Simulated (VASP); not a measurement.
# LaSi3Ru (I4mm) in VASP: single point with r2SCAN

Aim: the single point of LaSi3Ru with r2SCAN.

Program: VASP 6.6.1. These are calculated values, not measurements. Logs are shortened: lines on timing, memory, paths and dates and some standing lists are left out, and cuts for length are marked.

## (1) The cell of the first run

Symmetry: I4mm, No. 107, tetragonal system. Conventional cell: a = 4.265 Å, b = 4.265 Å, c = 9.964 Å, α = 90.00°, β = 90.00°, γ = 90.00°. Within 4.3 Å of La (site symmetry 4mm) lie 13 Si at 3.12 to 4.17 Å and 5 Ru at 3.39 to 3.42 Å and 4 La at 4.27 Å. Ru (site symmetry 4mm) has 5 Si at 2.37 to 2.38 Å within 3.1 Å. Within 3.2 Å of Si (site symmetry 4mm) lie 1 Ru at 2.37 Å and 4 Si at 2.65 Å and 4 La at 3.12 Å. Si (site symmetry 2mm) has 2 Ru at 2.38 Å and 6 Si at 2.65 to 3.02 Å and 2 La at 3.19 Å within 3.2 Å.

## (2) Single point, r2SCAN

File POSCAR:

```
LaSi3Ru
1.0
   -2.1327289062      2.1327289062      4.9822331851
    2.1327289062     -2.1327289062      4.9822331851
    2.1327289062      2.1327289062     -4.9822331851
La Ru Si
1 1 3
Direct
    0.9992937100      0.9992937100      0.0000000000
    0.6556503100      0.6556503100      0.0000000000
    0.4177275300      0.4177275300      0.0000000000
    0.2606647200      0.7606647200      0.5000000000
    0.7606647200      0.2606647200      0.5000000000
```

File INCAR.step1:

```
SYSTEM = LaSi3Ru
ALGO = Normal
EDIFF = 1E-4
ENCUT = 520
GGA = PE
ISMEAR = 0
LASPH = .True.
LCHARG = .False.
LREAL = .False.
LWAVE = .True.
NBANDS = 26
NELM = 80
PREC = Accurate
SIGMA = 0.05
```

File INCAR.step2:

```
SYSTEM = LaSi3Ru
ALGO = Normal
EDIFF = 1E-7
ENCUT = 520
ISIF = 2
ISMEAR = 0
ISTART = 1
LASPH = .True.
LCHARG = .False.
LMIXTAU = .True.
LREAL = .False.
LWAVE = .False.
METAGGA = R2SCAN
NBANDS = 26
NELM = 80
PREC = Accurate
SIGMA = 0.05
```

File KPOINTS:

```
k-points
0
Gamma
  10 10 10
  0 0 0
```

Potentials or basis: VASP PAW PBE potentials, release 64 (La, Ru_pv, Si).

Launch:

```sh
> cat potpaw_PBE.64/La/POTCAR potpaw_PBE.64/Ru_pv/POTCAR potpaw_PBE.64/Si/POTCAR > POTCAR
> cp INCAR.step1 INCAR
> mpirun -np 1 vasp_std > vasp.out
> cp INCAR.step2 INCAR
> mpirun -np 1 vasp_std > vasp.out
```

OUTCAR:

```text
SYSTEM = LaSi3Ru
   EDIFF = 1E-7
   ENCUT = 520
   ISIF = 2
   ISMEAR = 0
   ISTART = 1
   LASPH = .True.
   LREAL = .False.
   METAGGA = R2SCAN
   NELM = 80
   PREC = Accurate

 ion  position               nearest neighbor table
   1  0.999  0.999  0.000-   3 3.12   3 3.12   3 3.12   3 3.12   5 3.19   5 3.19   4 3.19   4 3.19
                             5 3.37   4 3.37   5 3.37   4 3.37   2 3.39   2 3.39   2 3.39   2 3.39
   2  0.656  0.656  0.000-   3 2.37   5 2.38   4 2.38   4 2.38   5 2.38   1 3.39   1 3.39   1 3.39
                             1 3.39   1 3.42
   3  0.418  0.418  0.000-   2 2.37   4 2.65   5 2.65   4 2.65   5 2.65   1 3.12   1 3.12   1 3.12
                             1 3.12
   4  0.261  0.761  0.500-   2 2.38   2 2.38   3 2.65   3 2.65   5 3.02   5 3.02   5 3.02   5 3.02
                             1 3.19   1 3.19   1 3.37   1 3.37
   5  0.761  0.261  0.500-   2 2.38   2 2.38   3 2.65   3 2.65   4 3.02   4 3.02   4 3.02   4 3.02
                             1 3.19   1 3.19   1 3.37   1 3.37

  LATTYP: Found a body centered tetragonal cell.
 ALAT       =     4.2654578124
 C/A-ratio  =     2.3360836769

  Lattice vectors:

 A1 = (  -2.1327289062,   2.1327289062,   4.9822331851)
 A2 = (   2.1327289062,  -2.1327289062,   4.9822331851)
 A3 = (   2.1327289062,   2.1327289062,  -4.9822331851)

Analysis of symmetry for initial positions (statically):
=====================================================================
 Subroutine PRICEL returns:
 Original cell was already a primitive cell.

 Routine SETGRP: Setting up the symmetry group for a
 body centered tetragonal supercell.

 Subroutine GETGRP returns: Found  8 space group operations
 (whereof  8 operations were pure point group operations)
 out of a pool of 16 trial point group operations.

The static configuration has the point symmetry C_4v.

Analysis of symmetry for dynamics (positions and initial velocities):
=====================================================================
 Subroutine PRICEL returns:
 Original cell was already a primitive cell.

 Routine SETGRP: Setting up the symmetry group for a
 body centered tetragonal supercell.

 Subroutine GETGRP returns: Found  8 space group operations
 (whereof  8 operations were pure point group operations)
 out of a pool of 16 trial point group operations.

The dynamic configuration has the point symmetry C_4v.

 Subroutine INISYM returns: Found  8 space group operations
 (whereof  8 operations are pure point group operations),
 and found     1 'primitive' translations

----------------------------------------------------------------------------------------

                                     Primitive cell

  volume of cell :      90.6474

  direct lattice vectors                    reciprocal lattice vectors
    -2.132728906  2.132728906  4.982233185     0.000000000  0.234441423  0.100356603
     2.132728906 -2.132728906  4.982233185     0.234441423  0.000000000  0.100356603
     2.132728906  2.132728906 -4.982233185     0.234441423  0.234441423  0.000000000

  length of vectors
     5.824063245  5.824063245  5.824063245     0.255018095  0.255018095  0.331550240

  position of ions in fractional coordinates (direct lattice)
     0.999293710  0.999293710  0.000000000
     0.655650310  0.655650310  0.000000000
     0.417727530  0.417727530  0.000000000
     0.260664720  0.760664720  0.500000000
     0.760664720  0.260664720  0.500000000

  ion indices of the primitive-cell ions
   primitive index   ion index
                 1           1
                 2           2
                 3           3
                 4           4
                 5           5

----------------------------------------------------------------------------------------

 KPOINTS: k-points

Automatic generation of k-mesh.
 Grid dimensions read from file:
 generate k-points for:   10   10   10

 Generating k-lattice:

  Cartesian coordinates                     Fractional coordinates (reciprocal lattice)
     0.000000000  0.023444142  0.010035660     0.100000000  0.000000000  0.000000000
     0.023444142  0.000000000  0.010035660     0.000000000  0.100000000  0.000000000
     0.023444142  0.023444142  0.000000000     0.000000000  0.000000000  0.100000000

  Length of vectors
     0.025501809  0.025501809  0.033155024

  Shift w.r.t. Gamma in fractional coordinates (k-lattice)
     0.000000000  0.000000000  0.000000000

 Subroutine IBZKPT returns following result:
 ===========================================

 Found    102 irreducible k-points:

 Following reciprocal coordinates:
            Coordinates               Weight
  0.000000  0.000000  0.000000      1.000000
  0.100000  0.000000 -0.000000      8.000000
  0.200000  0.000000 -0.000000      8.000000
  0.300000  0.000000 -0.000000      8.000000
  0.400000  0.000000 -0.000000      8.000000
  0.500000  0.000000 -0.000000      4.000000
[... 16 lines left out ...]
  0.300000  0.300000 -0.000000      8.000000
  0.400000  0.300000 -0.000000     16.000000
 [... further k-points ...]
   k-points           NKPTS =    102   k-points in BZ     NKDIM =    102   number of bands    NBANDS=     26
   number of dos      NEDOS =    301   number of ions     NIONS =      5
   total plane-waves  NPLWV = 110592
   dimension x,y,z NGX =    48 NGY =   48 NGZ =   48
   dimension x,y,z NGXF=    96 NGYF=   96 NGZF=   96
   ions per type =               1   1   3
   NGX,Y,Z   is equivalent  to a cutoff of  13.70, 13.70, 13.70 a.u.
   NGXF,Y,Z  is equivalent  to a cutoff of  27.40, 27.40, 27.40 a.u.
 SYSTEM =  LaSi3Ru
   PREC   = accura    normal or accurate (medium, high low for compatibility)
   ISTART =      1    job   : 0-new  1-cont  2-samecut
   ICHARG =      0    charge: 1-file 2-atom 10-const
   ISPIN  =      1    spin polarized calculation?
   LNONCOLLINEAR =      F non collinear calculations
   LSORBIT =      F    spin-orbit coupling
   LASPH  =      T    aspherical Exc in radial PAW
   ENCUT  =  520.0 eV  38.22 Ry    6.18 a.u.  10.83 10.83 10.83*2*pi/ulx,y,z
   NELM   =     80;   NELMIN=  2; NELMDL=  0     # of ELM steps
   EDIFF  = 0.1E-06   stopping-criterion for ELM
   LREAL  =      F    real-space projection
   EDIFFG = 0.1E-05   stopping-criterion for IOM
   NSW    =      0    number of steps for IOM
   IBRION =     -1    ionic relax: 0-MD 1-quasi-New 2-CG
   NFREE  =      0    steps in history (QN), initial steepest desc. (CG)
   ISIF   =      2    stress and relaxation
   ISYM   =      2    0-nonsym 1-usesym 2-fastsym
   POTIM  = 0.5000    time-step for ionic-motion
   TEBEG  =    0.0;   TEEND  =   0.0 temperature during run
   PSTRESS=    0.0 pullay stress
   NELECT =      37.0000    total number of electrons
   NUPDOWN=      -1.0000    fix difference up-down
   EMIN   =  10.00;   EMAX   =-10.00  energy-range for DOS
   EFERMI =   0.00;   METHOD = LEGACY
   ISMEAR =     0;   SIGMA  =   0.05  broadening in eV -4-tet -1-fermi 0-gaus
   EFERMI_NEDOS =   21; number of points for ismear=-14 and -15
   IALGO  =     38    algorithm
   IMIX   =      4    mixing-type and parameters
     AMIX     =   0.40;   BMIX     =  1.00
     AMIX_MAG =   1.60;   BMIX_MAG =  1.00
  volume/ion in A,a.u.               =      18.13       122.34
  Fermi-wavevector in a.u.,A,eV,Ry     =   1.214387  2.294858 20.064984  1.474735
  Thomas-Fermi vector in A             =   2.349808
   LORBIT       =      0    0 simple, 1 ext, 2 COOP (PROOUT), +10 PAW based schemes
   METAGGA = R2SCAN    functional components
   LHFCALC =     F    Hartree Fock is set to
   AEXX    =    0.0000 exact exchange contribution
   IVDW    =     0    specifies the selected vdW correction
   LEPSILON=     F    determine dielectric tensor
   LRPA    =     F    only Hartree local field effects (RPA)
 non-spin polarized calculation
 Gauss-broadening in eV      SIGMA  =   0.05
  energy-cutoff  :      520.00
  volume of cell :       90.65
 maximum number of plane-waves:      2464
 NGX is ok and might be reduce to    48
   NGX = 21   NGY = 21   NGZ = 21

 number of electron      37.0000000 magnetization

 Free energy of the ion-electron system (eV)
  ---------------------------------------------------
  ext. energy  EPLUGINS =         0.00000000
  ---------------------------------------------------
  free energy    TOTEN  =       -85.14974169 eV

  energy without entropy =      -85.14813919  energy(sigma->0) =      -85.14894044

 E-fermi :   9.5174     XC(G=0): -11.8515

 val. band max:        9.5021637317   @ k =   0.5000   0.0000  -0.0000
 cond. band min:       9.5463995743   @ k =   0.3000   0.1000  -0.0000
 fundamental gap:      0.0442358426
 Fermi energy:         9.5173985454

 k-point     1 :       0.0000    0.0000    0.0000
  band No.  band energies     occupation
      1     -33.9727      2.00000
      2     -33.9727      2.00000
      3     -33.9642      2.00000
      4     -23.7555      2.00000
      5      -7.2923      2.00000
      6      -7.0448      2.00000
[... 18 lines left out ...]
     25      12.4460      0.00000
     26      12.7284      0.00000

 k-point     2 :       0.1000    0.0000   -0.0000
  band No.  band energies     occupation
      1     -33.9732      2.00000
      2     -33.9727      2.00000
      3     -33.9642      2.00000
      4     -23.7536      2.00000
      5      -7.2926      2.00000
      6      -7.0881      2.00000
[... 18 lines left out ...]
     25      12.4535      0.00000
     26      12.7416      0.00000

 k-point     3 :       0.2000    0.0000   -0.0000
  band No.  band energies     occupation
      1     -33.9745      2.00000
      2     -33.9726      2.00000
      3     -33.9640      2.00000
      4     -23.7486      2.00000
      5      -7.2978      2.00000
      6      -7.1909      2.00000
[... 18 lines left out ...]
     25      12.5400      0.00000
     26      12.7669      0.00000

 k-point     4 :       0.3000    0.0000   -0.0000
  band No.  band energies     occupation
      1     -33.9761      2.00000
      2     -33.9725      2.00000
      3     -33.9639      2.00000
      4     -23.7424      2.00000
      5      -7.3542      2.00000
      6      -7.2575      2.00000
[... 18 lines left out ...]
     25      12.5973      0.00000
     26      12.7731      0.00000

 k-point     5 :       0.4000    0.0000   -0.0000
  band No.  band energies     occupation
      1     -33.9774      2.00000
      2     -33.9725      2.00000
      3     -33.9637      2.00000
      4     -23.7373      2.00000
      5      -7.4413      2.00000
      6      -7.2624      2.00000
[... 18 lines left out ...]
     25      12.6001      0.00000
     26      12.7602      0.00000

 k-point     6 :       0.5000    0.0000   -0.0000
  band No.  band energies     occupation
      1     -33.9779      2.00000
      2     -33.9724      2.00000
      3     -33.9637      2.00000
      4     -23.7354      2.00000
      5      -7.4756      2.00000
      6      -7.2617      2.00000
[... 427 lines left out ...]
 k-point    21 :      -0.3000    0.2000    0.0000
  band No.  band energies     occupation
      1     -33.9760      2.00000
      2     -33.9743      2.00000
      3     -33.9636      2.00000
      4     -23.7366      2.00000
      5      -7.3168      2.00000
      6      -7.2352      2.00000
[... 18 lines left out ...]
     25      12.6040      0.00000
     26      12.7497      0.00000

 k-point    22 :      -0.2000    0.2000    0.0000
  band No.  band energies     occupation
      1     -33.9744      2.00000
      2     -33.9743      2.00000
      3     -33.9638      2.00000
      4     -23.7424      2.00000
      5      -7.2726      2.00000
      6      -7.1881      2.00000
[... 18 lines left out ...]
     25      12.5247      0.00000
     26      12.7691      0.00000

 k-point    23 :       0.3000    0.3000   -0.0000
  band No.  band energies     occupation
      1     -33.9759      2.00000
      2     -33.9758      2.00000
      3     -33.9635      2.00000
      4     -23.7305      2.00000
      5      -7.3192      2.00000
      6      -7.2503      2.00000
[... 18 lines left out ...]
     25      12.5730      0.00000
     26      12.7191      0.00000

 k-point    24 :       0.4000    0.3000   -0.0000
  band No.  band energies     occupation
      1     -33.9771      2.00000
      2     -33.9757      2.00000
      3     -33.9634      2.00000
      4     -23.7262      2.00000
      5      -7.3620      2.00000
      6      -7.2630      2.00000
[... 18 lines left out ...]
     25      12.6387      0.00000
     26      12.7138      0.00000

 [... further k-points ...]
[... 5 lines left out ...]
  --------------------------------------------------------------------------------------
  -------------------------------------------------------------------------------------
  Total       -0.1377335     -0.1377335      0.0580018      0.0000000      0.0000000      0.0000000
  in kB       -2.4344167     -2.4344167      1.0251724      0.0000000      0.0000000      0.0000000
  external PRESSURE =      -1.2812203 kB  Pullay stress =       0.0000000 kB

 VOLUME and BASIS-vectors are now :
 -----------------------------------------------------------------------------
  energy-cutoff  :      520.00
  volume of cell :       90.65
      direct lattice vectors                 reciprocal lattice vectors
    -2.132728906  2.132728906  4.982233185     0.000000000  0.234441423  0.100356603
     2.132728906 -2.132728906  4.982233185     0.234441423  0.000000000  0.100356603
     2.132728906  2.132728906 -4.982233185     0.234441423  0.234441423  0.000000000

 POSITION                                       TOTAL-FORCE (eV/Angst)
 -----------------------------------------------------------------------------------
      0.00000      0.00000      9.95743        -0.000000     -0.000000     -0.030744
      0.00000      0.00000      6.53321         0.000000      0.000000     -0.040525
      0.00000      0.00000      4.16243        -0.000000     -0.000000      0.033259
      2.13273     -0.00000      2.59738         0.000000      0.000000      0.019005
     -0.00000      2.13273      2.59738         0.000000      0.000000      0.019005
 -----------------------------------------------------------------------------------
    total drift:                               -0.000004     -0.000004     -0.001068

  FREE ENERGIE OF THE ION-ELECTRON SYSTEM (eV)
  ---------------------------------------------------
  free  energy   TOTEN  =       -85.1497416885 eV

  energy  without entropy=      -85.1481391857  energy(sigma->0) =      -85.14894044
```

Wall time 29 min (1 thread of Intel Xeon Platinum 8488C (Sapphire Rapids), shared host); peak memory 0.57 GiB.

What came out:

| Quantity | Value |
| --- | --- |
| Free energy | -85.1497 eV |
| Pressure | -0.1 GPa |
| Largest force | 0.041 eV/Å |
| Band gap on the k mesh | zero (an odd number of electrons rules out a gap without spin polarisation) |

Forces on the atoms (eV/Å):
```
La   0.000  0.000 -0.031
Ru   0.000  0.000 -0.041
Si   0.000  0.000  0.033
Si   0.000  0.000  0.019
Si   0.000  0.000  0.019
```

Caveat: the PAW data sets were made with another functional, which shifts forces and pressure a little; spin-orbit coupling is left out, which moves the levels of the heavy elements; an odd number of electrons without spin polarisation forces a metal; a magnetic or distorted state may lie lower.

The gap in the log of VASP goes by the Fermi energy; the results here count the filled bands.